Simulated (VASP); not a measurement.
# Si (P6_3/mmc) in VASP: a series of runs, part 2 of 2

VASP 6.6.1. Earlier steps stand in the parts before.

### Step 3. Relaxation of shape and atoms at fixed volume, PBE+D3(BJ) (a relaxed cell with its volume scaled by 1.02)

Contents of INCAR:

```
PREC = Accurate
ENCUT = 600
EDIFF = 1E-7
ISMEAR = 0
SIGMA = 0.03
LREAL = False
LASPH = True
NELM = 80
ALGO = Normal
ISIF = 4
LWAVE = False
LCHARG = False
GGA = PE
IVDW = 12
IBRION = 2
NSW = 40
EDIFFG = -0.01
```

Contents of KPOINTS:

```
regular mesh
0
Gamma
  12 12 6
```

Contents of POSCAR:

```
Si                                      
1.0
    2.6670109416      0.0000000000      0.0000000000
   -1.3335054709      2.3096992277     -0.0000000000
    0.0000000000      0.0000000000      4.4865438073
  Si            
     2
Direct
     0.3333333300000021    0.6666666699999979    0.2500000000000000
     0.6666666699999979    0.3333333300000021    0.7500000000000000
```

Potentials or basis: VASP PAW PBE potentials, release 64 (Si).

Command:

```bash
> cat potpaw_PBE.64/Si/POTCAR > POTCAR
> mpirun -np 1 vasp_std > vasp.out
```

OUTCAR:

```text
PREC = Accurate
   ENCUT = 600
   EDIFF = 1E-7
   ISMEAR = 0
   LREAL = False
   LASPH = True
   NELM = 80
   ISIF = 4
   GGA = PE
   IVDW = 12
   IBRION = 2
   NSW = 40
   EDIFFG = -0.01
 IVDW          = 12

 ion  position               nearest neighbor table
   1  0.333  0.667  0.250-   2 2.72   2 2.72   2 2.72   2 2.72   2 2.72   2 2.72
   2  0.667  0.333  0.750-   1 2.72   1 2.72   1 2.72   1 2.72   1 2.72   1 2.72

  LATTYP: Found a hexagonal cell.
 ALAT       =     2.6670109416
 C/A-ratio  =     1.6822367458

  Lattice vectors:

 A1 = (   2.6670109416,   0.0000000000,   0.0000000000)
 A2 = (  -1.3335054709,   2.3096992277,   0.0000000000)
 A3 = (   0.0000000000,   0.0000000000,   4.4865438073)

Analysis of symmetry for initial positions (statically):
=====================================================================
 Subroutine PRICEL returns:
 Original cell was already a primitive cell.

 Routine SETGRP: Setting up the symmetry group for a
 hexagonal supercell.

 Subroutine GETGRP returns: Found 24 space group operations
 (whereof 12 operations were pure point group operations)
 out of a pool of 24 trial point group operations.

The static configuration has the point symmetry D_3d.
 The point group associated with its full space group is D_6h.

Analysis of symmetry for dynamics (positions and initial velocities):
=====================================================================
 Subroutine PRICEL returns:
 Original cell was already a primitive cell.

 Routine SETGRP: Setting up the symmetry group for a
 hexagonal supercell.

 Subroutine GETGRP returns: Found 24 space group operations
 (whereof 12 operations were pure point group operations)
 out of a pool of 24 trial point group operations.

The dynamic configuration has the point symmetry D_3d.
 The point group associated with its full space group is D_6h.

 Subroutine INISYM returns: Found 24 space group operations
[... 122 lines left out ...]
   GGA     = PE    functional components
   LHFCALC =     F    Hartree Fock is set to
   AEXX    =    0.0000 exact exchange contribution
   IVDW    =    12    specifies the selected vdW correction
   LEPSILON=     F    determine dielectric tensor
   LRPA    =     F    only Hartree local field effects (RPA)
 conjugate gradient relaxation of ions
 non-spin polarized calculation
 Gauss-broadening in eV      SIGMA  =   0.03
  energy-cutoff  :      600.00
  volume of cell :       27.64
 maximum number of plane-waves:       936
 NGX is ok and might be reduce to    24
   NGX = 11   NGY = 11   NGZ = 17

 number of electron       8.0000000 magnetization

 Free energy of the ion-electron system (eV)
  ---------------------------------------------------
  ext. energy  EPLUGINS =         0.00000000
  ---------------------------------------------------
  free energy    TOTEN  =        -9.83054021 eV

  energy without entropy =       -9.83050082  energy(sigma->0) =       -9.83052052

 E-fermi :  10.7920     XC(G=0): -11.3821

 val. band max:       10.7919667884   @ k =   0.3333   0.3333   0.0000
 cond. band min:      10.8998040609   @ k =   0.2500   0.0000   0.1667
 fundamental gap:      0.1078372725
 Fermi energy:        10.7919967707

 k-point     1 :       0.0000    0.0000    0.0000
  band No.  band energies     occupation
      1      -4.1012      2.00000
      2       2.6148      2.00000
      3       3.4045      2.00000
      4      19.7925      0.00000
      5      19.7925      0.00000
      6      21.0727      0.00000
      7      21.0727      0.00000
      8      21.8623      0.00000
[... 243 lines left out ...]
 k-point    24 :       0.3333    0.0000    0.1667
  band No.  band energies     occupation
      1      -0.8988      2.00000
      2       3.7684      2.00000
      3       7.8481      2.00000
      4       8.4167      2.00000
      5      12.4348      0.00000
      6      15.3295      0.00000
      7      16.6967      0.00000
      8      17.4797      0.00000

 [... further k-points ...]

------------------------ aborting loop because EDIFF is reached ----------------------------------------

 Edisp (eV)   -0.89872

 E8    (eV) :    -0.3674

  FORCE on cell =-STRESS in cart. coord.  units (eV):
  Direction    XX          YY          ZZ          XY          YZ          ZX
  --------------------------------------------------------------------------------------
  -------------------------------------------------------------------------------------
  Total      -0.34792    -0.34792    -0.35548     0.00000     0.00000     0.00000
  in kB     -20.16970   -20.16970   -20.60786     0.00000     0.00000     0.00000
  external pressure =      -20.32 kB  Pullay stress =        0.00 kB

 VOLUME and BASIS-vectors are now :
 -----------------------------------------------------------------------------
  energy-cutoff  :      600.00
  volume of cell :       27.64
      direct lattice vectors                 reciprocal lattice vectors
     2.667010942  0.000000000  0.000000000     0.374951593  0.216478403  0.000000000
    -1.333505471  2.309699228  0.000000000     0.000000000  0.432956806  0.000000000
     0.000000000  0.000000000  4.486543807     0.000000000  0.000000000  0.222888719

 POSITION                                       TOTAL-FORCE (eV/Angst)
 -----------------------------------------------------------------------------------
     -0.00000      1.53980      1.12164        -0.000000     -0.000000      0.000000
      1.33351      0.76990      3.36491         0.000000      0.000000      0.000000
 -----------------------------------------------------------------------------------
    total drift:                               -0.000000      0.000000     -0.000000

  FREE ENERGIE OF THE ION-ELECTRON SYSTEM (eV)
  ---------------------------------------------------
  free  energy   TOTEN  =       -10.7292632946 eV

  energy  without entropy=      -10.7292239028  energy(sigma->0) =      -10.72924360

 reached required accuracy - stopping structural energy minimisation
```

CONTCAR:

```text
Si
   1.00000000000000
     2.6670109416000001    0.0000000000000000    0.0000000000000000
    -1.3335054709000000    2.3096992276999999    0.0000000000000000
     0.0000000000000000    0.0000000000000000    4.4865438073000004
  Si
     2
Direct
     0.3333333300000021    0.6666666699999979    0.2500000000000000
     0.6666666699999979    0.3333333300000021    0.7500000000000000

  0.00000000E+00  0.00000000E+00  0.00000000E+00
  0.00000000E+00  0.00000000E+00  0.00000000E+00
```

It took 5.4 s on 1 thread of Intel Xeon 6975P-C (Granite Rapids), shared host; peak memory 0.16 GiB.

Results:

```yaml
Free_energy: -10.7293 eV
Pressure_after_relaxing: -2.0 GPa
Band_gap_on_the_k_mesh: none (metal or under the smearing width)
Dispersion_energy_per_atom: -0.449 eV
```

Final structure:
```xyz
2
Lattice="2.6670 0.0000 0.0000 -1.3335 2.3097 0.0000 0.0000 0.0000 4.4865" Properties=species:S:1:pos:R:3 pbc="T T T"
Si    0.0000    1.5398    1.1216
Si    1.3335    0.7699    3.3649
```

Caveat: the relaxation stopped at its first step, so nothing moved; pairwise dispersion overbinds metals, which lowers pressure and volume.

### Step 4. Relaxation of shape and atoms at fixed volume, PBE+D3(BJ) (a relaxed cell with its volume scaled by 1.04)

INCAR is that of step 3.

KPOINTS is that of step 3.

Contents of POSCAR:

```
Si                                      
1.0
    2.6843296798      0.0000000000      0.0000000000
   -1.3421648399      2.3246976949     -0.0000000000
    0.0000000000      0.0000000000      4.5156780250
  Si            
     2
Direct
     0.3333333300000021    0.6666666699999979    0.2500000000000000
     0.6666666699999979    0.3333333300000021    0.7500000000000000
```

Command:

```bash
> cat potpaw_PBE.64/Si/POTCAR > POTCAR
> mpirun -np 1 vasp_std > vasp.out
```

It took 5.6 s on 1 thread of Intel Xeon 6975P-C (Granite Rapids), shared host; peak memory 0.16 GiB.

The run converged. Its results:

- Free energy: -10.7193 eV
- Pressure after relaxing: -3.8 GPa
- Band gap on the k mesh: none (metal or under the smearing width)
- Dispersion energy per atom: -0.440 eV

Stress tensor (GPa, compression positive):
```
-3.80  0.00  0.00
 0.00 -3.80  0.00
 0.00  0.00 -3.92
```

Final structure:
```
CELL_PARAMETERS angstrom
2.68433 0.00000 0.00000
-1.34216 2.32470 0.00000
0.00000 0.00000 4.51568
ATOMIC_POSITIONS crystal
Si 0.33333 0.66667 0.25000
Si 0.66667 0.33333 0.75000
```

Levels at points of the mesh, in eV from the Fermi level:
```
           k point  band 1  band 2  band 3  band 4  band 5  band 6  band 7  band 8
(0.00, 0.00, 0.00)  -14.72   -8.13   -7.27    8.83    8.83   10.15   10.15   10.83
(0.50, 0.00, 0.00)   -8.39   -7.79   -1.85   -1.65   -1.45   -0.07    3.63    5.82
(0.00, 0.00, 0.50)  -12.95  -12.95    0.72    0.72   10.18   10.18   10.18   10.18
(0.50, 0.00, 0.50)   -6.67   -6.67   -6.07   -6.07    5.16    5.16    5.83    5.83
```

Caveat: the relaxation stopped at its first step, so nothing moved; pairwise dispersion overbinds metals, which lowers pressure and volume.

### Step 5. Relaxation of shape and atoms at fixed volume, PBE+D3(BJ) (a relaxed cell with its volume scaled by 1.06)

INCAR is that of step 4.

KPOINTS is that of step 4.

Contents of POSCAR:

```
Si                                      
1.0
    2.7014277820      0.0000000000      0.0000000000
   -1.3507138911      2.3395050858     -0.0000000000
    0.0000000000      0.0000000000      4.5444410809
  Si            
     2
Direct
     0.3333333300000021    0.6666666699999979    0.2500000000000000
     0.6666666699999979    0.3333333300000021    0.7500000000000000
```

Command:

```bash
> cat potpaw_PBE.64/Si/POTCAR > POTCAR
> mpirun -np 1 vasp_std > vasp.out
```

Wall time 5.5 s (1 thread of Intel Xeon 6975P-C (Granite Rapids), shared host); peak memory 0.16 GiB.

Results (log left out):

```yaml
Free_energy: -10.7035 eV
Pressure_after_relaxing: -5.4 GPa
Band_gap_on_the_k_mesh: none (metal or under the smearing width)
Dispersion_energy_per_atom: -0.432 eV
```

Stress tensor (GPa, compression positive):
```
-5.40  0.00  0.00
 0.00 -5.40  0.00
 0.00  0.00 -5.53
```

Final structure:
```xyz
2
Lattice="2.7014 0.0000 0.0000 -1.3507 2.3395 0.0000 0.0000 0.0000 4.5444" Properties=species:S:1:pos:R:3 pbc="T T T"
Si    0.0000    1.5597    1.1361
Si    1.3507    0.7798    3.4083
```

Levels at points of the mesh, in eV from the Fermi level:
```csv
k point,band 1,band 2,band 3,band 4,band 5,band 6,band 7,band 8
"(0.00, 0.00, 0.00)",-14.56,-8.08,-7.16,8.65,8.65,10.01,10.01,10.59
"(0.50, 0.00, 0.00)",-8.32,-7.69,-1.87,-1.62,-1.52,-0.03,3.55,5.75
"(0.00, 0.00, 0.50)",-12.81,-12.81,0.70,0.70,9.97,9.97,9.97,9.97
"(0.50, 0.00, 0.50)",-6.62,-6.62,-6.01,-6.01,5.06,5.06,5.69,5.69
```

Caveat: the relaxation stopped at its first step, so nothing moved; pairwise dispersion overbinds metals, which lowers pressure and volume.

### Step 6. Overview

```csv
cell,gap on the mesh (eV),pressure (GPa)
atoms relaxed at fixed volume,none,0.0
atoms relaxed at fixed volume from: a relaxed cell with its volume scaled by 1.02,none,-2.0
atoms relaxed at fixed volume from: a relaxed cell with its volume scaled by 1.04,none,-3.8
atoms relaxed at fixed volume from: a relaxed cell with its volume scaled by 1.06,none,-5.4
```

Alike in all rows: task relaxation of shape and atoms at fixed volume; level PBE+D3(BJ); potentials or basis VASP PAW PBE potentials, release 64 (Si); no spin polarisation; k mesh 12 × 12 × 6; cutoff (eV) 600; smearing gaussian 0.03 eV.

Caveats: the relaxation stopped at its first step, so nothing moved; pairwise dispersion overbinds metals, which lowers pressure and volume.

Absolute energies hang on the potentials; compare differences alone.
